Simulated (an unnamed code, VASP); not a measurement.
# HfS2: VASP beside the unnamed code, part 2 of 2

One calculation is typed for both programs; each brings its own data sets. How far apart do they land? The cell is taken from a series of runs on this material, whose earlier steps may have relaxed, scaled, displaced or heated it; both programs get it as it stands.

VASP 6.6.1 and the unnamed code.

So far: Set-up; VASP: zone-centre phonons, PBEsol with D3(BJ).

## (3) the unnamed code: zone-centre phonons, PBEsol with D3(BJ)

Level of this step: the unnamed code beside VASP: Kohn-Sham DFT, plane waves, PBEsol with D3(BJ) (unnamed code).

The unnamed code runs on its PAW soft_1 files.

The same cell, functional and mesh now go to the unnamed code, which takes its cutoff from its data sets.

Input file input.yaml:

```yaml
crystal:
  lattice:
    - [3.5825193874, 0.0, 0.0]
    - [-1.7912596937, 3.1025527991, 0.0]
    - [0.0, 0.0, 5.7965244289]
  atoms:
    - { symbol: S, position: [0.6666666667, 0.3333333333, 0.7493783395] }
    - { symbol: S, position: [0.3333333333, 0.6666666667, 0.2506216605] }
    - { symbol: Hf, position: [0.0, 0.0, 0.0] }
kpoints:
  mp_grid: { grid: [15, 15, 8] }
hamiltonian:
  xc: pbesol
  dispersion: d3bj
  pseudopotentials: { kind: paw, paw: { folder: soft_1 }, xc_functional: pbe }
scf:
  occupations: { method: fixed }
output:
  eigenvalues: true
phonons:
  method: dfpt
  dielectric: true
  rigid_motions: translations
```

Run with:

```
$ dft run input.yaml --threads 4 --pin off --max-ram 10240MiB --backend cpu --events-out ev --progress --plain --runs-dir out
```

Numbers of over 12 decimals in the logs are rounded to 6 here.

The log of the run:

```text
Engine: dft, x86_64-unknown-linux-gnu
Pseudopotentials: kind: paw
Pseudopotential: S, paw, valence charge 6, recommended cutoff 420 eV (normal), soft_1/S.paw
Pseudopotential: Hf, paw, valence charge 26, recommended cutoff 420 eV (normal), soft_1/Hf.paw
Functional definition: PBEsol
  exchange = pbesol_x
  correlation = pbesol_c
Crystal: 3 atoms, lattice volume = 64.428 Å³
Basis set: ecut = 420 eV, 1237 PW (Γ), exchange–correlation on 48×48×80 points (8 copies of the dense FFT grid, shifted against one another)
Bands: 23, of which v1, the nominal top of the filled ones, is band 19 counted from 1 (18 counted from 0)
Symmetry: 12 space group operations
k-points: 488 of 1800 (irreducible under 2 space group operations, time reversal used)
Non-local potential: S, projectors of the file, l = 0: 2, l = 1: 2, l = 2: 1
Non-local potential: Hf, projectors of the file, l = 0: 3, l = 1: 2, l = 2: 2, l = 3: 3
PAW form: soft (Blöchl's): semilocal exchange-correlation on the pseudo side does not see the compensation charge
PAW frozen core: S, regenerated for the run's functional, and the local potential with it (the file was generated under x = pbe(κ = 0.804, μ = 0.219515), c = pbe(β = 0.066725))
PAW frozen core: Hf, regenerated for the run's functional, and the local potential with it (the file was generated under x = pbe(κ = 0.804, μ = 0.219515), c = pbe(β = 0.066725))
PAW one-centre angular grid: S, 110 points (default); XC on 64 Gauss nodes
PAW one-centre angular grid: Hf, 590 points (default); XC on 64 Gauss nodes
Initial density: superposition of atomic densities (chi_scale 0.1, normalization cell, long waves kept (reshape's long-wave potential 0.07 eV rms))
Initial wavefunctions: pseudopotential atomic-orbital guess
Functional: x = pbesol(κ = 0.804, μ = 0.123457), c = pbesol(β = 0.046)
SCF iter   1: F=—  HF=-17376.146028 eV  |F-HF|=—  |Δ(HF+E_count)|=         —  Δρ=6.54e-2  dr2=8.67e0  ethr=3.10e-3  ⟨swp⟩=4.8  Hψ=44370  notcnv=0  defer=896
preconditioner: auto → Resta (q_TF=auto, 2.498 Å⁻¹)  ε∞=5.2  [insulator: Δε(μ)=0.145 eV  Ē_g=12.374 eV  n_scr=22 (ndim 8)  ℏωp=25.3 eV  f_vac=0.016  ε∞_Penn≈5.2]
SCF iter   2: F=—  HF=-17374.517402 eV  |F-HF|=—  |Δ(HF+E_count)|=    1.63e0  Δρ=2.38e-2  dr2=6.25e-1  ethr=3.10e-3  ⟨swp⟩=3.2  Hψ=26976  notcnv=0  defer=867
SCF iter   3: F=—  HF=-17374.329189 eV  |F-HF|=—  |Δ(HF+E_count)|=   1.88e-1  Δρ=1.22e-2  dr2=1.41e-1  ethr=1.64e-3  ⟨swp⟩=2.0  Hψ=19483  notcnv=0  defer=954
SCF iter   4: F=—  HF=-17374.296550 eV  |F-HF|=—  |Δ(HF+E_count)|=   3.26e-2  Δρ=5.74e-3  dr2=2.27e-2  ethr=3.72e-4  ⟨swp⟩=2.0  Hψ=21511  notcnv=0  defer=955
SCF iter   5: F=—  HF=-17374.295344 eV  |F-HF|=—  |Δ(HF+E_count)|=   1.21e-3  Δρ=1.91e-3  dr2=2.45e-3  ethr=5.98e-5  ⟨swp⟩=2.0  Hψ=19339  notcnv=0  defer=971
SCF iter   6: F=—  HF=-17374.296091 eV  |F-HF|=—  |Δ(HF+E_count)|=   7.47e-4  Δρ=4.22e-4  dr2=1.49e-4  ethr=6.44e-6  ⟨swp⟩=2.0  Hψ=18848  notcnv=0  defer=971
SCF iter   7: F=—  HF=-17374.296280 eV  |F-HF|=—  |Δ(HF+E_count)|=   1.89e-4  Δρ=1.10e-4  dr2=1.48e-5  ethr=3.92e-7  ⟨swp⟩=2.0  Hψ=20525  notcnv=0  defer=675
SCF iter   8: F=—  HF=-17374.296293 eV  |F-HF|=—  |Δ(HF+E_count)|=   1.32e-5  Δρ=2.79e-5  dr2=5.45e-7  ethr=3.90e-8  ⟨swp⟩=2.0  Hψ=18557  notcnv=0  defer=269
SCF iter   9: F=—  HF=-17374.296294 eV  |F-HF|=—  |Δ(HF+E_count)|=   5.95e-7  Δρ=8.27e-6  dr2=5.98e-8  ethr=1.43e-9  ⟨swp⟩=2.0  Hψ=20100  notcnv=0  defer=69
SCF iter  10: F=—  HF=-17374.296294 eV  |F-HF|=—  |Δ(HF+E_count)|=   8.24e-8  Δρ=1.98e-6  dr2=3.51e-9  ethr=1.57e-10  ⟨swp⟩=2.0  Hψ=18615  notcnv=0  defer=69
SCF iter  11: F=—  HF=-17374.296294 eV  |F-HF|=—  |Δ(HF+E_count)|=   4.81e-9  Δρ=5.06e-7  dr2=2.77e-10  ethr=9.24e-12  ⟨swp⟩=2.0  Hψ=18667  notcnv=0  defer=69
SCF iter  12: F=-17374.296294 eV  HF=-17374.296294 eV  |F-HF|=1.09e-11  |Δ(HF+E_count)|=  8.00e-11  Δρ=1.22e-7  dr2=8.26e-12  ethr=1.00e-12  ⟨swp⟩=11.4  Hψ=78741  notcnv=0
SCF 1 converged in 12 iterations: F = -17374.296294 eV  dr2 = 8.26e-12
  greatest PAW one-centre occupation: 0.998 electrons in one spin orbital (limit 2), on the Hf atom at site 2 (counted from 0), in its partial waves of l = 0
NSCF: frozen V_eff on 4 k-points
DFPT response loops at Γ: preconditioner auto → Resta (q_TF=auto, 2.498 Å⁻¹)  ε∞=8.7 (no band partly filled); β = 1.00, the filter's whole step (`scf.mixing.beta` (0.50) is not read by the response loops at its default; to damp them type it under 1.00, their step now; it binds the ground state too); Broyden in place of MSR1
── the response to a field inside a basis, on 16×16×8 k-points: an SCF that follows is theirs, and a resumed run solves both again ──
Bands: 20, of which v1, the nominal top of the filled ones, is band 19 counted from 1 (18 counted from 0)
k-points: 544 of 2048 (irreducible under 4 space group operations)
Initial density: handed on by an earlier stage of this run
Initial wavefunctions: pseudopotential atomic-orbital guess (no wavefunctions were taken with the density)
Eigensolver: Dense (544 Hₖ)
SCF iter   1: F=—  HF=-17374.292078 eV  |F-HF|=—  |Δ(HF+E_count)|=         —  Δρ=1.03e-4  dr2=9.58e-7  ethr=1.00e-1
preconditioner: auto → Resta (q_TF=auto, 2.498 Å⁻¹)  ε∞=7.5  [insulator: Δε(μ)=0.846 eV  Ē_g=9.936 eV  n_scr=22 (ndim 8)  ℏωp=25.3 eV  f_vac=0.040  ε∞_Penn≈7.5]
SCF iter   2: F=—  HF=-17374.292077 eV  |F-HF|=—  |Δ(HF+E_count)|=   1.11e-6  Δρ=7.14e-5  dr2=1.49e-6  ethr=2.52e-9
SCF iter   3: F=—  HF=-17374.292077 eV  |F-HF|=—  |Δ(HF+E_count)|=   3.29e-8  Δρ=3.58e-5  dr2=2.09e-7  ethr=2.52e-9
SCF iter   4: F=-17374.292077 eV  HF=-17374.292077 eV  |F-HF|=1.61e-8  |Δ(HF+E_count)|=   1.03e-7  Δρ=1.47e-5  dr2=4.12e-8  ethr=5.51e-10
SCF 1 converged in 4 iterations: F = -17374.292077 eV  dr2 = 4.12e-8
DFPT response loops at Γ: preconditioner auto → Resta (q_TF=auto, 2.498 Å⁻¹)  ε∞=8.4 (no band partly filled); β = 1.00, the filter's whole step (`scf.mixing.beta` (0.50) is not read by the response loops at its default; to damp them type it under 1.00, their step now; it binds the ground state too); Broyden in place of MSR1
SCF converged after 12 iterations
Free energy (F): -17374.296294 eV
Harris-Foulkes:  -17374.296294 eV  (|F-HF|=1.09e-11)
Internal energy: -17374.296294 eV  (E = F + TS)
E sigma→0 (E₀):  -17374.296294 eV
Fermi energy:    9.036468 eV
--- Per-component energies (eV) ---
  E_band       = -211.720073
  E_kinetic    = 617.451661
  E_local      = -9337.699220  (includes V_loc(G=0)·N_el)
  E_nonlocal   = 137.296973
  E_hartree    = 4436.496563
  E_xc         = -440.372740
  E_vxc        = -419.453616  (∫ρ·V_xc dr)
  E_paw        = -8761.554279  (= ΣΔE_a)
  E_vpaw       = -82.309112  (= ΣTr[D̂ρ^β])
  E_aug_tail   = 0.000090  (compensation charges beyond the density's cutoff)
  E_ewald      = -4026.339464
  E_disp       = -0.950832  (pairwise vdW)
  E_core_change = 1.374955  (= ΣΔE_core)
  E_smearing   = -0.000000  (= −TS)
  E_closure    = -0.000000  (closes the sum)
  Σ components = -17374.296294   (vs F -17374.296294, Δ=0.00e0)
--- Band table (eV; the first three rows and the last of 488) ---
  k-point 0: bands = [... 15 lower, 6.1315, 8.9343, 8.9343, 9.0297, 10.8662, 10.8662, 11.4010, 14.2881]
  k-point 1: bands = [... 15 lower, 6.1386, 8.7196, 8.9088, 8.9088, 10.8584, 10.8584, 11.5056, 14.3590]
  k-point 2: bands = [... 15 lower, 6.1561, 8.0292, 8.8486, 8.8486, 10.8393, 10.8393, 11.6565, 14.5389]
  k-point 487: bands = [... 15 lower, 5.9316, 6.3603, 6.7102, 7.5868, 11.2845, 11.9850, 13.1520, 14.1809]
--- Phonons (Γ-DFPT): 4 representative perturbations + reference, on 488 of 1800 k-points (Σ response iterations 15) ---
  k mesh reduced under 2 symmetry operations, with k and −k counted as one. Each operation leaves every solved perturbation unchanged. A smaller set is not considered because the run solves the response to a homogeneous field
  ASR residual: 6.565e-5 → 0.000e0 eV/Å²; symmetrization residual: 6.834e-5 eV/Å²
  pairwise dispersion correction: d3bj (s6 = 1.0, s8 = 2.9491, a1 = 0.4466, a2_bohr = 6.1742), with the weights of each atom's references fixed at the reference crystal's, and the forces and stress that the weights' published response gives there kept as a pressure on the atom's counted neighbours (hamiltonian.dispersion)
  ASR residual per site (eV/Å²): 6.57e-5 6.57e-5 4.82e-5
  Γ frequencies (cm⁻¹): 0.00 0.00 0.00 152.91 152.91 258.59 258.59 305.76 327.77
  ε∞ (high-frequency dielectric tensor):
       11.300364     0.000000     0.000000
       -0.000000    11.300364    -0.000000
        0.000000    -0.000000     5.981825
  ε⁰ (static dielectric tensor: ions relaxed, cell fixed):
       43.295080     0.000000     0.000000
        0.000000    43.295080     0.000000
        0.000000     0.000000     6.663529
  ε⁰ − ε∞ (ionic part):
       31.994716     0.000000     0.000000
        0.000000    31.994716     0.000000
        0.000000     0.000000     0.681704
  softest optical mode at Γ: 152.91 cm⁻¹; the repairs (sum rule, projections) moved no ω² at Γ by more than (2.40 cm⁻¹)²
  Born effective charges Z* (e; rows j = field, columns β = displacement):
    site 0:
        -3.39869    0.00000   -0.00000
         0.00000   -3.39869    0.00000
        -0.00000    0.00000   -0.99204
    site 1:
        -3.39869    0.00000   -0.00000
         0.00000   -3.39869   -0.00000
        -0.00000    0.00000   -0.99204
    site 2:
         6.79739   -0.00000    0.00000
        -0.00000    6.79739   -0.00000
         0.00000   -0.00000    1.98407
  Z* charge neutrality: 6.779e-4 e pre-enforcement
  solved inside a basis spanned on kpoints, on 16×16×8 k-points, its susceptibility summed on 20×20×10: ε∞ is read to err by 3.7e-2, Z* by 2.8e-2 e (field_mesh: kpoints solves on kpoints); Z* is corrected for what the basis lacks
  optical modes at Γ without the LO–TO term, one row a degenerate level:
      ω (cm⁻¹)  modes    IR ((D/Å)²/amu)
        152.91      2            45.1939
        258.59      2             0.0000
        305.76      1             1.9252
        327.77      1             0.0000
  optical modes at Γ + LO–TO along q̂ = [1.0000, 0.0000, 0.0000]:
      ω (cm⁻¹)  modes    IR ((D/Å)²/amu)
        152.91      1            22.5970
        258.59      2             0.0000
[...]
optical modes at Γ + LO–TO along q̂ = [0.0000, 1.0000, 0.0000]:
      ω (cm⁻¹)  modes    IR ((D/Å)²/amu)
[...]
258.59      2             0.0000
        299.30      1            22.5970
        305.76      1             1.9252
        327.77      1             0.0000
  optical modes at Γ + LO–TO along q̂ = [0.0000, 0.0000, 1.0000]:
      ω (cm⁻¹)  modes    IR ((D/Å)²/amu)
        152.91      2            45.1939
        258.59      2             0.0000
        322.72      1             1.9252
        327.77      1             0.0000
```

Wall time 2.5 min (4 threads of Intel Xeon Platinum 8375C at 2.90GHz (Ice Lake), shared host); peak memory 2.9 GiB.

## (4) Comparison

Known differences besides the potentials themselves: fixed occupations in the unnamed code, narrow Gaussian smearing in VASP; the data sets hold 38 valence electrons in the unnamed code (on its PAW soft_1 files) and 22 in VASP; the cutoff is 420 eV in the unnamed code and 500 eV in VASP; the unnamed code makes its cores anew for this functional, VASP keeps those of its PBE data sets; the unnamed code takes the dispersion share of the force constants at frozen C6 weights, VASP differentiates the full forces; VASP uses finite displacements, the unnamed code perturbation theory. Total energies have different zeros and are not compared.

The two programs side by side:

| quantity | unnamed code | VASP | difference |
| --- | --- | --- | --- |
| optical mode 1 to 2 (cm⁻¹) | 152.9 | 152.1 | +0.56 % |
| optical mode 3 to 4 (cm⁻¹) | 258.6 | 258.1 | +0.18 % |
| optical mode 5 (cm⁻¹) | 305.8 | 306.7 | -0.29 % |
| optical mode 6 (cm⁻¹) | 327.8 | 328.2 | -0.14 % |

Modes are paired by rising frequency, not by their patterns, so a pair may set unlike modes beside each other; they are those without the splitting of longitudinal modes.

## (5) Outcome

| Property | Result |
| --- | --- |
| r.m.s. difference of the optical zone-centre modes, each program's sorted by frequency (zone-centre phonons, PBEsol with D3(BJ)) | 0.69 cm⁻¹ |
| difference in optical mode 1 to 2 (zone-centre phonons, PBEsol with D3(BJ)) | +0.6 % |

What this shows: The r.m.s. difference of the optical zone-centre modes, each program's sorted by frequency is 0.69 cm⁻¹ (zone-centre phonons, PBEsol with D3(BJ)). The data sets hold unlike numbers of valence electrons (38 in the unnamed code and 22 in VASP), so part of the differences may come from the potentials. Among the rows given in per cent, the largest difference of the zone-centre phonons, PBEsol with D3(BJ) pair is in optical mode 1 to 2, +0.6 %. Such differences can come from data sets, numerical settings and the points named under the comparisons, not from the functional's error against experiment.

[Lines on the potential files, build, host, timing and source positions are cut from VASP's logs without a mark.]

[Logs are printed without paths, hosts, clocks, repeated set-up lines and the standing remarks that a program may print on its own settings, such as how far it seeks lower states.]

[Hosts, paths, dates, database ids (printed as entryN), source tags and the programs' standing remarks are cut or masked in the printed files.]

[VASP runs that did not converge can be left out without a line of their own.]
